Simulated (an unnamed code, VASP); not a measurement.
**CuAu3: VASP beside the unnamed code**

Aim: how closely do two programs agree when they are given the same cell, functional and k mesh? The cell comes out of the VASP series on this material, whose earlier steps may have relaxed, scaled or displaced it; both programs get it as it stands.

Method: plane waves, with VASP 6.6.1 beside it; relaxation of cell and atoms at PBE, in the unnamed code.

## (1) The structure

The structure is cubic, space group Pm-3m (No. 221). Conventional cell: a = 4.046 Å, b = 4.046 Å, c = 4.046 Å, α = 90.00°, β = 90.00°, γ = 90.00°. Nearest to Au lie 8 Au at 2.86 Å and 4 Cu at 2.86 Å. Cu has 12 Au at 2.86 Å nearest. Farther neighbours are not listed.

## (2) the unnamed code: relaxation of cell and atoms, PBE

The unnamed code runs on its default PAW (the set named soft_2) files.

The relaxed volume is the usual yardstick between codes: its relative difference is about their pressure difference at one cell divided by the bulk modulus.

The input, input.yaml:

```yaml
crystal:
  lattice:
    - [4.0463971485, 0.0, 0.0]
    - [0.0, 4.0463971485, 0.0]
    - [0.0, 0.0, 4.0463971485]
  atoms:
    - { symbol: Au, position: [0.5, 0.5, 0.0] }
    - { symbol: Au, position: [0.5, 0.0, 0.5] }
    - { symbol: Au, position: [0.0, 0.5, 0.5] }
    - { symbol: Cu, position: [0.0, 0.0, 0.0] }
hamiltonian:
  xc: pbe
  pseudopotentials: { kind: paw }
kpoints:
  mp_grid: { grid: [10, 10, 10] }
scf:
  occupations: { method: methfessel_paxton, width: 0.15 }
relax:
  f_tol: 0.01
  max_steps: 60
  cell: { stress_tol: 0.05 }
output:
  forces: true
  stress: true
```

Command:

```sh
$ dft run input.yaml --threads 4 --pin off --max-ram 9216MiB --backend cpu --events-out ev --progress --plain --runs-dir out
```

Numbers of over 12 decimals in the logs are rounded to 6 here.

Log:

```text
Engine: dft, aarch64-unknown-linux-gnu
Pseudopotentials: kind: paw
Pseudopotential: Au, paw, valence charge 19, recommended cutoff 420 eV (normal), Au.paw
Pseudopotential: Cu, paw, valence charge 19, recommended cutoff 420 eV (normal), Cu.paw
Functional definition: PBE
  parameter kappa = 0.804
  parameter beta = 0.066725
  exchange = pbe_x(kappa = kappa, mu = beta*pi^2/3)
  correlation = pbe_c(beta = beta)
Crystal: 4 atoms, lattice volume = 66.253 Å³
Basis set: ecut = 420 eV, 1309 PW (Γ), exchange–correlation on 60×60×60 points (8 copies of the dense FFT grid, shifted against one another)
Bands: 46, of which v1, the nominal top of the filled ones, is band 38 counted from 1 (37 counted from 0)
Symmetry: 48 space group operations
Space group: Pm-3m (ITA 221), of the structure as read, at distance tolerance 4.0e-5 Å
k-points: 56 of 1000
Non-local potential: Au, projectors of the file, l = 0: 3, l = 1: 2, l = 2: 2, l = 3: 1
Non-local potential: Cu, projectors of the file, l = 0: 3, l = 1: 2, l = 2: 3, l = 3: 1
PAW form: soft (Blöchl's): semilocal exchange-correlation on the pseudo side does not see the compensation charge
PAW one-centre angular grid: Au, 590 points (default); XC on 64 Gauss nodes
PAW one-centre angular grid: Cu, 590 points (default); XC on 64 Gauss nodes
Initial density: superposition of atomic densities (neutral atoms: chi_scale 0, normalization atom), corrected by the library's trained network
Initial wavefunctions: pseudopotential atomic-orbital guess
Functional: x = pbe(κ = 0.804, μ = 0.219515), c = pbe(β = 0.066725)
SCF iter   1: F=—  HF=-46073.239786 eV  |F-HF|=—  |Δ(HF+E_count)|=         —  Δρ=2.76e-3  dr2=3.63e-3  ethr=1.77e-3  ⟨swp⟩=6.0  Hψ=8478  notcnv=0  defer=25
preconditioner: auto → Kerker (q_TF=auto, 2.791 Å⁻¹)  [metal: Δε(μ)=0.047 eV  Ē_g=10.281 eV  σ=0.150 eV  W_gap=0.26  n_scr=26 (ndim 8)  ℏωp=30.3 eV  f_vac=0.000  D(μ)=1.27/eV (n_scr^D=6)]
SCF iter   2: F=—  HF=-46073.241647 eV  |F-HF|=—  |Δ(HF+E_count)|=   1.86e-3  S|Δr|=    0.00e0  Δρ=1.05e-3  dr2=5.14e-4  ethr=4.77e-6  ⟨swp⟩=2.0  Hψ=4729  notcnv=0  defer=25
SCF iter   3: F=—  HF=-46073.241806 eV  |F-HF|=—  |Δ(HF+E_count)|=   1.59e-4  S|Δr|=    0.00e0  Δρ=5.48e-4  dr2=2.14e-4  ethr=6.76e-7  ⟨swp⟩=2.7  Hψ=4248  notcnv=0  defer=25
SCF iter   4: F=—  HF=-46073.241814 eV  |F-HF|=—  |Δ(HF+E_count)|=   7.93e-6  S|Δr|=    0.00e0  Δρ=1.16e-4  dr2=1.02e-5  ethr=2.82e-7  ⟨swp⟩=2.0  Hψ=2699  notcnv=0  defer=25
SCF iter   5: F=—  HF=-46073.241826 eV  |F-HF|=—  |Δ(HF+E_count)|=   1.13e-5  S|Δr|=    0.00e0  Δρ=3.72e-5  dr2=6.01e-7  ethr=1.35e-8  ⟨swp⟩=2.1  Hψ=2981  notcnv=0  defer=25
SCF iter   6: F=—  HF=-46073.241826 eV  |F-HF|=—  |Δ(HF+E_count)|=   2.78e-8  S|Δr|=    0.00e0  Δρ=8.16e-6  dr2=4.43e-8  ethr=1.32e-10  ⟨swp⟩=4.0  Hψ=8707  notcnv=0
SCF iter   7: F=-46073.241826 eV  HF=-46073.241826 eV  |F-HF|=2.40e-10  |Δ(HF+E_count)|=   4.98e-9  S|Δr|=    0.00e0  Δρ=4.05e-6  dr2=8.52e-9  ethr=5.83e-11  ⟨swp⟩=3.3  Hψ=7149  notcnv=0
SCF 1 converged in 7 iterations: F = -46073.241826 eV  dr2 = 8.52e-9
  greatest PAW one-centre occupation: 1.000 electrons in one spin orbital (limit 2), on the Au atom at site 2 (counted from 0), in its partial waves of l = 0
relax step   1: F+E_penalty+E_count = -46073.24182570 eV  Δ(F+E_penalty+E_count) = +0.000e0 eV  max|allowed force component| = 4.423e-28 eV/Å  Δτ_max = 0.0000 Å  P = +0.153 GPa  Ω = 66.253 Å³  (7 SCF iters, dr2 threshold 1.00e-7 eV, accepted)
[...]
relax step   2: F+E_penalty+E_count = -46073.24172971 eV  Δ(F+E_penalty+E_count) = +9.599e-5 eV  max|allowed force component| = 1.446e-29 eV/Å  Δτ_max = 0.0000 Å  P = -0.196 GPa  Ω = 66.421 Å³  energy of the carried Pulay correction = -7.258e-5 eV  (5 SCF iters, dr2 threshold 5.83e-8 eV, rejected (line search))
[...]
relax step   3: F+E_penalty+E_count = -46073.24182876 eV  Δ(F+E_penalty+E_count) = -3.060e-6 eV  max|allowed force component| = 1.246e-28 eV/Å  Δτ_max = 0.0000 Å  P = -0.001 GPa  Ω = 66.326 Å³  energy of the carried Pulay correction = -3.174e-5 eV  (9 SCF iters, accepted)
[...]
relax step   4: F+E_penalty+E_count = -46073.24186394 eV  Δ(F+E_penalty+E_count) = -3.519e-5 eV  max|allowed force component| = 1.178e-28 eV/Å  Δτ_max = 0.0000 Å  P = -0.001 GPa  Ω = 66.326 Å³  stress off target by 9.82e-4 GPa  SCF on the basis re-selected at this cell (its energy is not comparable with the rows above)  (4 SCF iters)
basis re-selected at this cell: Δ(F+E_penalty+E_count) = -3.519e-5 eV, ΔP = -0.000 GPa vs the last step (what re-selecting the basis moved, of the pressure what is left beyond the Pulay correction that the steps carried, after the strain that the cell walked since its last selection, with what the two solves' SCF thresholds leave and, on support functions, any second-order correction that the steps lacked; it is no m [...]
SCF converged after 4 iterations
Stability not checked: this state was not tested for a lower state beside it, because cold or Methfessel-Paxton smearing, or corrected tetrahedra, fill the levels in a way that the test cannot read (fill_not_monotonic; see scf.lower_state_search)
Free energy (F): -46073.241864 eV
Harris-Foulkes:  -46073.241864 eV  (|F-HF|=7.28e-12)
Internal energy: -46073.241789 eV  (E = F + TS)
E sigma→0 (E₀):  -46073.241845 eV
Entropy (-TS):   -0.000075 eV (-0.019 meV/atom)
Fermi energy:    18.666095 eV
--- Per-component energies (eV) ---
  E_band       = -1044.632490
  E_kinetic    = 2111.686045
  E_local      = -9646.918248  (includes V_loc(G=0)·N_el)
  E_nonlocal   = 619.706356
  E_hartree    = 4179.669635
  E_xc         = -771.946524
  E_vxc        = -939.079291  (∫ρ·V_xc dr)
  E_paw        = -30789.746689  (= ΣΔE_a)
  E_vpaw       = -1549.371259  (= ΣTr[D̂ρ^β])
  E_aug_tail   = 0.004751  (compensation charges beyond the density's cutoff)
  E_ewald      = -11775.697114
  E_smearing   = -0.000075  (= −TS)
  E_closure    = 0.000000  (closes the sum)
  Σ components = -46073.241864   (vs F -46073.241864, Δ=0.00e0)
--- Forces (eV/Å), atoms counted from 1 ---
  atom   1  Au     0.00000000    -0.00000000    -0.00000000
  atom   2  Au    -0.00000000     0.00000000     0.00000000
  atom   3  Au     0.00000000    -0.00000000     0.00000000
  atom   4  Cu    -0.00000000     0.00000000     0.00000000
  max |Σ_I F_I| component: 2.02e-28 eV/Å
--- Stress (GPa, compression-positive) ---
       -0.000982      -0.000000       0.000000
       -0.000000      -0.000982       0.000000
        0.000000       0.000000      -0.000982
  P = ⅓ Tr σ = -0.0010 GPa (-0.010 kbar)
--- Relaxed structure (3 steps of the walk, 2 accepted, 1 SCFs on fresh bases) ---
  F+E_penalty+E_count = -46073.24186394 eV   max|allowed force component| = 1.178e-28 eV/Å   (the final SCF, on the basis selected at the relaxed cell)
  cell:  # Å, volume = 66.3263 Å³
    - [4.047889, 0, 0.0]
    - [0, 4.047889, 0.0]
    - [0.0, 0.0, 4.047889]
  atoms:
    - { symbol: Au, position: [0.500000, 0.500000, 0] }
    - { symbol: Au, position: [0.500000, 0, 0.500000] }
    - { symbol: Au, position: [0, 0.500000, 0.500000] }
    - { symbol: Cu, position: [0, 0, 0] }
```

The job ended after 9.1 s (4 threads of Arm Neoverse V1, shared host; peak memory 0.47 GiB).

## (3) VASP: relaxation of cell and atoms, PBE

The same cell, functional, mesh and smearing now go to VASP, with its own data sets and cutoff.

Lines of VASP's logs that name or quote its potential files are left out.

The input, INCAR:

```
SYSTEM = CuAu3
PREC = Accurate
ENCUT = 450
EDIFF = 1E-06
NELM = 100
ISMEAR = 1
SIGMA = 0.15
LREAL = .FALSE.
ALGO = Normal
GGA = PE
NBANDS = 28
LASPH = .TRUE.
LORBIT = 11
LWAVE = .FALSE.
LCHARG = .FALSE.
KPAR = 8
IBRION = 2
NSW = 50
ISIF = 3
EDIFFG = -0.006
```

The input, POSCAR:

```
CuAu3
1.0
    4.0463971485      0.0000000000      0.0000000000
    0.0000000000      4.0463971485      0.0000000000
    0.0000000000      0.0000000000      4.0463971485
Au Cu
3 1
Direct
    0.5000000000      0.5000000000      0.0000000000
    0.5000000000      0.0000000000      0.5000000000
    0.0000000000      0.5000000000      0.5000000000
    0.0000000000      0.0000000000      0.0000000000
```

The input, KPOINTS:

```
Automatic mesh
0
Gamma
10 10 10
0 0 0
```

PAW data sets: Au and Cu (PBE family, release 64).

Command:

```sh
$ mpirun -np 8 vasp_std
```

Log:

```text
[banner, memory and clock lines left out]
running    8 mpi-ranks, on    1 nodes
 distrk:  each k-point on    1 cores,    8 groups
 distr:  one band on    1 cores,    1 groups

 POSCAR found type information on POSCAR AuCu
 POSCAR found :  2 types and       4 ions
|                                                                             |
|           W    W    AA    RRRRR   N    N  II  N    N   GGGG   !!!           |
|           W    W   A  A   R    R  NN   N  II  NN   N  G    G  !!!           |
|           W    W  A    A  R    R  N N  N  II  N N  N  G       !!!           |
|           W WW W  AAAAAA  RRRRR   N  N N  II  N  N N  G  GGG   !            |
|           WW  WW  A    A  R   R   N   NN  II  N   NN  G    G                |
|           W    W  A    A  R    R  N    N  II  N    N   GGGG   !!!           |
|                                                                             |
|     For optimal performance we recommend to set                             |
|       NCORE = 2 up to number-of-cores-per-socket                            |
|     NCORE specifies how many cores store one orbital (NPAR=cpu/NCORE).      |
|     This setting can greatly improve the performance of VASP for DFT.       |
|     The default, NCORE=1 might be grossly inefficient on modern             |
|     multi-core architectures or massively parallel machines. Do your        |
|     Unfortunately you need to use the default for GW and RPA                |
|     calculations (for HF NCORE is supported but not extensively tested      |
|     yet).                                                                   |
|                                                                             |

 LDA part: xc-table for (Slater+PW92), standard interpolation
 POSCAR, INCAR and KPOINTS ok, starting setup
 FFT: planning ... GRIDC
 FFT: planning ... GRID_SOFT
 FFT: planning ... GRID
 WAVECAR not read
 entering main loop
       N       E                     dE             d eps       ncg     rms          rms(c)
DAV:   1     0.346192895999E+03    0.34619E+03   -0.19916E+04  3200   0.171E+03
DAV:   2     0.778843224268E+01   -0.33840E+03   -0.31844E+03  3324   0.380E+02
DAV:   3    -0.144189718724E+02   -0.22207E+02   -0.21262E+02  3608   0.104E+02
DAV:   4    -0.148972397682E+02   -0.47827E+00   -0.47694E+00  3544   0.139E+01
DAV:   5    -0.149097344652E+02   -0.12495E-01   -0.12494E-01  4060   0.243E+00    0.158E+01
DAV:   6    -0.139284960545E+02    0.98124E+00   -0.98021E+00  4212   0.593E+01    0.879E+00
DAV:   7    -0.137261580119E+02    0.20234E+00   -0.41029E+00  3652   0.885E+01    0.938E+00
DAV:   8    -0.135006420309E+02    0.22552E+00   -0.27770E+00  4356   0.235E+01    0.381E+00
DAV:   9    -0.135033273338E+02   -0.26853E-02   -0.17911E-01  4080   0.106E+01    0.821E-01
DAV:  10    -0.134932596571E+02    0.10068E-01   -0.81722E-02  3640   0.664E+00    0.147E-01
DAV:  11    -0.134930876018E+02    0.17206E-03   -0.28932E-03  4752   0.108E+00    0.486E-02
DAV:  12    -0.134930802996E+02    0.73022E-05   -0.29011E-04  4732   0.404E-01    0.218E-02
DAV:  13    -0.134930739060E+02    0.63936E-05   -0.51418E-05  4684   0.167E-01    0.366E-03
DAV:  14    -0.134930738702E+02    0.35790E-07   -0.75907E-07  2064   0.893E-03
   1 F= -.13493074E+02 E0= -.13493132E+02  d E =-.134931E+02
 curvature:   0.00 expect dE= 0.000E+00 dE for cont linesearch  0.000E+00
 trial: gam= 0.00000 g(F)=  0.000E+00 g(S)=  0.400E-05 ort = 0.000E+00 (trialstep = 0.100E+01)
 search vector abs. value=  0.400E-05
 reached required accuracy - stopping structural energy minimisation
```

OUTCAR, selected parts (step 3):

```text
ion  position               nearest neighbor table
   1  0.500  0.500  0.000-   2 2.86   3 2.86   4 2.86   2 2.86   3 2.86   2 2.86   4 2.86   2 2.86
                             3 2.86   4 2.86   3 2.86   4 2.86
   2  0.500  0.000  0.500-   1 2.86   3 2.86   4 2.86   1 2.86   4 2.86   1 2.86   3 2.86   1 2.86
                             3 2.86   4 2.86   4 2.86   3 2.86
   3  0.000  0.500  0.500-   1 2.86   2 2.86   4 2.86   1 2.86   4 2.86   2 2.86   4 2.86   4 2.86
                             1 2.86   2 2.86   1 2.86   2 2.86
   4  0.000  0.000  0.000-   1 2.86   2 2.86   3 2.86   2 2.86   3 2.86   1 2.86   3 2.86   3 2.86
                             1 2.86   2 2.86   2 2.86   1 2.86

  LATTYP: Found a simple cubic cell.
 ALAT       =     4.0463971485

 Subroutine GETGRP returns: Found 48 space group operations
 (whereof 48 operations were pure point group operations)

The static configuration has the point symmetry O_h .

 Found     56 irreducible k-points:

   k-points           NKPTS =     56   k-points in BZ     NKDIM =     56   number of bands    NBANDS=     28

   dimension x,y,z NGX =    28 NGY =   28 NGZ =   28
   dimension x,y,z NGXF=    56 NGYF=   56 NGZF=   56

   ENCUT  =  450.0 eV  33.07 Ry    5.75 a.u.   7.00  7.00  7.00*2*pi/ulx,y,z

   NELECT =      44.0000    total number of electrons

 k-points in reciprocal lattice and weights: Automatic mesh
   0.00000000  0.00000000  0.00000000       0.001
   0.10000000  0.00000000  0.00000000       0.006
   0.20000000  0.00000000  0.00000000       0.006
   0.30000000  0.00000000  0.00000000       0.006
   0.40000000  0.00000000  0.00000000       0.006
   0.50000000  0.00000000  0.00000000       0.003
   0.10000000  0.10000000  0.00000000       0.012
   0.20000000  0.10000000  0.00000000       0.024
   0.30000000  0.10000000  0.00000000       0.024
[...]
0.50000000  0.50000000  0.40000000       0.006
   0.50000000  0.50000000  0.50000000       0.001

 average (electrostatic) potential at core
       1 -65.2189       2 -65.2189       3 -65.2189       4 -62.2611

 E-fermi :   8.4373

 k-point     1 :       0.0000    0.0000    0.0000
  band No.  band energies     occupation
    ...
     17       6.8804      2.00000
     18       6.8804      2.00000
     19       7.0323      2.00000
     20       7.0323      2.00000
     21       7.0323      2.00000
     22       9.5983     -0.00000
     23       9.5983     -0.00000
     24       9.5983     -0.00000
     25      14.0250      0.00000
     26      14.0250      0.00000
    ...

 k-point     2 :       0.1000    0.0000    0.0000
  band No.  band energies     occupation
    ...
     17       6.8189      2.00000
     18       6.8806      2.00000
     19       6.9460      2.00000
     20       6.9460      2.00000
     21       7.0323      2.00000
     22       8.8496     -0.00071
     23      10.0094     -0.00000
     24      10.0094     -0.00000
     25      14.0011      0.00000
     26      14.3075      0.00000
    ...

 k-point     3 :       0.2000    0.0000    0.0000
  band No.  band energies     occupation
    ...
     18       6.7707      2.00000
     19       6.7707      2.00000
     20       6.8811      2.00000
     21       7.0324      2.00000
     22       7.4562      2.00000
     23      10.9248     -0.00000
     24      10.9248     -0.00000
     25      13.9359      0.00000
     26      14.1125      0.00000
     27      17.1891      0.00000
    ...

  Total       -0.0105083     -0.0105083     -0.0105083      0.0000000     -0.0000000     -0.0000000
  in kB       -0.2541184     -0.2541184     -0.2541184      0.0000000     -0.0000000     -0.0000000
  external PRESSURE =      -0.2541184 kB  Pullay stress =       0.0000000 kB

  energy-cutoff  :      450.00
  volume of cell :       66.25
      direct lattice vectors                 reciprocal lattice vectors
     4.046397148  0.000000000  0.000000000     0.247133428  0.000000000  0.000000000
     0.000000000  4.046397148  0.000000000     0.000000000  0.247133428  0.000000000
     0.000000000  0.000000000  4.046397148     0.000000000  0.000000000  0.247133428

 POSITION                                       TOTAL-FORCE (eV/Angst)
 -----------------------------------------------------------------------------------
      2.02320      2.02320      0.00000         0.000000      0.000000      0.000000
      2.02320      0.00000      2.02320         0.000000      0.000000      0.000000
      0.00000      2.02320      2.02320         0.000000      0.000000      0.000000
      0.00000      0.00000      0.00000         0.000000      0.000000      0.000000
 -----------------------------------------------------------------------------------
    total drift:                                0.000000      0.000000      0.000000

  FREE ENERGIE OF THE ION-ELECTRON SYSTEM (eV)
  ---------------------------------------------------
  free  energy   TOTEN  =       -13.4930738702 eV

  energy  without entropy=      -13.4932493638  energy(sigma->0) =      -13.49313237

 reached required accuracy - stopping structural energy minimisation

 total charge
# of ion       s       p       d       tot
------------------------------------------
    1        0.560   0.358   8.729   9.648
    2        0.560   0.358   8.729   9.648
    3        0.560   0.358   8.729   9.648
    4        0.336   0.244   9.245   9.825
--------------------------------------------------
tot          2.017   1.319  35.432  38.768

[... 3 further parts left out ...]
```

CONTCAR:

```
CuAu3
   1.00000000000000
     4.0463971484999997    0.0000000000000000    0.0000000000000000
     0.0000000000000000    4.0463971484999997    0.0000000000000000
     0.0000000000000000    0.0000000000000000    4.0463971484999997
  Au              Cu
     3     1
Direct
     0.5000000000000000    0.5000000000000000    0.0000000000000000
     0.5000000000000000    0.0000000000000000    0.5000000000000000
     0.0000000000000000    0.5000000000000000    0.5000000000000000
     0.0000000000000000    0.0000000000000000    0.0000000000000000
```

## (4) Comparison

Known differences besides the PAW data sets themselves: both relaxations stop at a tolerance, which leaves soft axes loose, and VASP keeps its plane-wave basis; the data sets hold 76 valence electrons in the unnamed code (default PAW (the set named soft_2) files) and 44 in VASP; the cutoff is 420 eV in the unnamed code and 450 eV in VASP; the unnamed code adds a Pulay correction to the stress that steers its cell, VASP none. Total energies have different zeros and are not compared.

Compared:

```tsv
quantity	unnamed code	VASP	difference
volume (Å³)	66.33	66.25	+0.11 %
edge a after relaxation, in the typed setting (Å)	4.048	4.046	+0.04 %
```

The walks stopped with 0.00 GPa left in the unnamed code and -0.03 GPa in VASP; each walk ends within a tolerance, so the volume difference is uncertain by about these residues over the bulk modulus, most in soft cells.

## (5) Outcome

```json
{
  "difference in volume (relaxation of cell and atoms, PBE)": "0.11 %"
}
```

**Reading.** The difference in volume is 0.11 % (relaxation of cell and atoms, PBE), within the 1.2 % picked in this series as the mark of a large difference, as far as the stopping tolerances let one tell. Differences of this kind measure data sets and numerical settings, not the functional's error against experiment.

[Lines on the potential files, build, host, timing and source positions are cut from VASP's logs without a mark.]

[Logs are printed without paths, hosts, clocks, repeated set-up lines and the standing remarks that a program may print on its own settings, such as how far it seeks lower states.]

[Hosts, paths, dates, database ids (printed as entryN), source tags and the programs' standing remarks are cut or masked in the printed files.]
